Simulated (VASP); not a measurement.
# What goes wrong when the gap of AgBr (Bromargyrite) is computed with a bad input, part 2 of 2

Aim: see how common mistakes in a band-structure run show up, on AgBr (Bromargyrite). The starting structure is a measured crystal structure from the Crystallography Open Database. Cell and atoms stay as given unless a step says otherwise.

VASP 6.6.1.

Results so far: reference 0.408 eV.

## Step 5: Bands with one electron missing (continued)

Level of this step: LDA; plane waves and PAW (Ag, Br) (VASP).

OUTCAR, selected parts (step 5):

```text
  Total      -13.1183764    -13.1183764    -13.1183764      0.0000000      0.0000000      0.0000000
  in kB     -436.6239010   -436.6239010   -436.6239010      0.0000000      0.0000000      0.0000000
  external PRESSURE =    -436.6239010 kB  Pullay stress =       0.0000000 kB

 POSITION                                       TOTAL-FORCE (eV/Angst)
 -----------------------------------------------------------------------------------
      0.00000      0.00000      0.00000         0.000000      0.000000      0.000000
      2.88725      2.88725      2.88725        -0.000000     -0.000000     -0.000000
 -----------------------------------------------------------------------------------
    total drift:                                0.000000      0.000000      0.000000

  FREE ENERGIE OF THE ION-ELECTRON SYSTEM (eV)
  ---------------------------------------------------
  free  energy   TOTEN  =        -8.9302055889 eV

  energy  without entropy=       -8.9260415873  energy(sigma->0) =       -8.92812359

[... 2 parts as in an earlier step ...]

[... 1 further part left out ...]
[key lines of the parts left out:]
E-fermi :   2.0020
```

With one electron missing there is no gap to read, since by its occupations the run counts as a metal (its levels may still leave one).

## Step 6: Bands with no empty bands

A slip made on purpose: no empty bands. Against step 2 the input has NBANDS = 9 and no band path (also changed: NELM).

The input, INCAR:

```
SYSTEM = AgBr
PREC = Accurate
ENCUT = 350
EDIFF = 1E-06
NELM = 60
ISMEAR = 0
SIGMA = 0.03
LREAL = .FALSE.
ALGO = Normal
GGA = CA
NBANDS = 9
LASPH = .TRUE.
LORBIT = 11
LWAVE = .FALSE.
LCHARG = .FALSE.
KPAR = 4
```

The input, POSCAR:

```
AgBr
1.0
    0.0000000000      2.8872500000      2.8872500000
    2.8872500000      0.0000000000      2.8872500000
    2.8872500000      2.8872500000      0.0000000000
Ag Br
1 1
Direct
    0.0000000000      0.0000000000      0.0000000000
    0.5000000000      0.5000000000      0.5000000000
```

The input, KPOINTS:

```
Automatic mesh
0
Gamma
6 6 6
0 0 0
```

The projector-augmented-wave data sets are Ag and Br (LDA family, release 64).

Command:

```sh
$ mpirun -np 4 vasp_std
```

The program printed:

```text
[... set-up lines as in an earlier step ...]
 entering main loop
       N       E                     dE             d eps       ncg     rms          rms(c)
DAV:   1     0.841693020062E+02    0.84169E+02   -0.68597E+03   312   0.125E+03
DAV:   2    -0.152242595503E+00   -0.84322E+02   -0.84322E+02   356   0.264E+02
DAV:   3    -0.607154377001E+01   -0.59193E+01   -0.59193E+01   344   0.593E+01
DAV:   4    -0.644046006324E+01   -0.36892E+00   -0.36892E+00   330   0.103E+01
[...]
DAV:   9    -0.633447593356E+01    0.11823E-03   -0.71720E-04   292   0.451E-01    0.368E-02
DAV:  10    -0.633448099007E+01   -0.50565E-05   -0.36865E-05   298   0.695E-02    0.169E-02
DAV:  11    -0.633448195247E+01   -0.96240E-06   -0.79733E-06   289   0.338E-02
 -----------------------------------------------------------------------------
|                                                                             |
|           W    W    AA    RRRRR   N    N  II  N    N   GGGG   !!!           |
|           W    W   A  A   R    R  NN   N  II  NN   N  G    G  !!!           |
|           W    W  A    A  R    R  N N  N  II  N N  N  G       !!!           |
|           W WW W  AAAAAA  RRRRR   N  N N  II  N  N N  G  GGG   !            |
|           WW  WW  A    A  R   R   N   NN  II  N   NN  G    G                |
|           W    W  A    A  R    R  N    N  II  N    N   GGGG   !!!           |
|                                                                             |
|     Your highest band is occupied at some k-points! Unless you are          |
|     performing a calculation for an insulator or semiconductor, without     |
|     unoccupied bands, you have included TOO FEW BANDS!! Please increase     |
|     the parameter NBANDS in file INCAR to ensure that the highest band      |
|     is unoccupied at all k-points. It is always recommended to include      |
|     a few unoccupied bands to accelerate the convergence of                 |
|     molecular-dynamics runs (even for insulators or semiconductors),        |
|     since the presence of unoccupied bands improves wavefunction            |
|     prediction and helps to suppress 'band-crossings'.                      |
|                                                                             |
 -----------------------------------------------------------------------------

   1 F= -.63344820E+01 E0= -.63344820E+01  d E =-.153863E-13
```

Run time: 2.2 s. Hardware: 4 MPI ranks of Intel Xeon 6975P-C (Granite Rapids), shared host; peak memory 0.5 GiB; 6.6 s of CPU time.

Parts of OUTCAR (step 6):

```text
  Total       -1.5663505     -1.5663505     -1.5663505      0.0000000      0.0000000     -0.0000000
  in kB      -52.1334380    -52.1334380    -52.1334380      0.0000000      0.0000000     -0.0000000
  external PRESSURE =     -52.1334380 kB  Pullay stress =       0.0000000 kB

  FREE ENERGIE OF THE ION-ELECTRON SYSTEM (eV)
  ---------------------------------------------------
  free  energy   TOTEN  =        -6.3344819525 eV

  energy  without entropy=       -6.3344819525  energy(sigma->0) =       -6.33448195

[... 2 parts as in an earlier step ...]

[... 2 further parts left out ...]
[key lines of the parts left out:]
E-fermi :   3.4228
```

The run converges, yet it holds no empty band, so no gap can be read from it.

## Step 7: All runs side by side

| run | ended | gap (eV) | core minutes |
| --- | --- | --- | --- |
| reference | converged | 0.408 | 0.36 |
| a fixed density without a density file | stopped by VASP | - | 0.253 |
| too few electronic steps | not converged | - | 0.293 |
| one electron missing | converged | none | 0.587 |
| no empty bands | converged | - | 0.147 |

Core minutes are wall time times ranks of the run shown, on a shared host.

## Step 8: What came out

- reference gap: 0.408 eV
- gap with one electron missing: none to read from the occupations
- run with a fixed density without a density file: stopped by VASP
- run with too few electronic steps: not converged
- run with no empty bands: converged

VASP stopped by itself in the run with a fixed density without a density file. The run with too few electronic steps didn't converge. The run without empty bands converged, and still can't show a gap. Finished, but with signs in the output that stand out against the reference: one electron missing, with no gap to read, since by its occupations the run counts as a metal (its levels may still leave one) (signs: a warning on the charge density and a stress of up to 43.7 GPa). Further runs on this material are not shown.

[Lines on the potential files, build, host, timing and source positions are cut from VASP's logs without a mark.]

[Logs are printed without paths, hosts, clocks, repeated set-up lines and the standing remarks that a program may print on its own settings, such as how far it seeks lower states.]

[Hosts, paths, dates, database ids (printed as entryN), source tags and the programs' standing remarks are cut or masked in the printed files.]
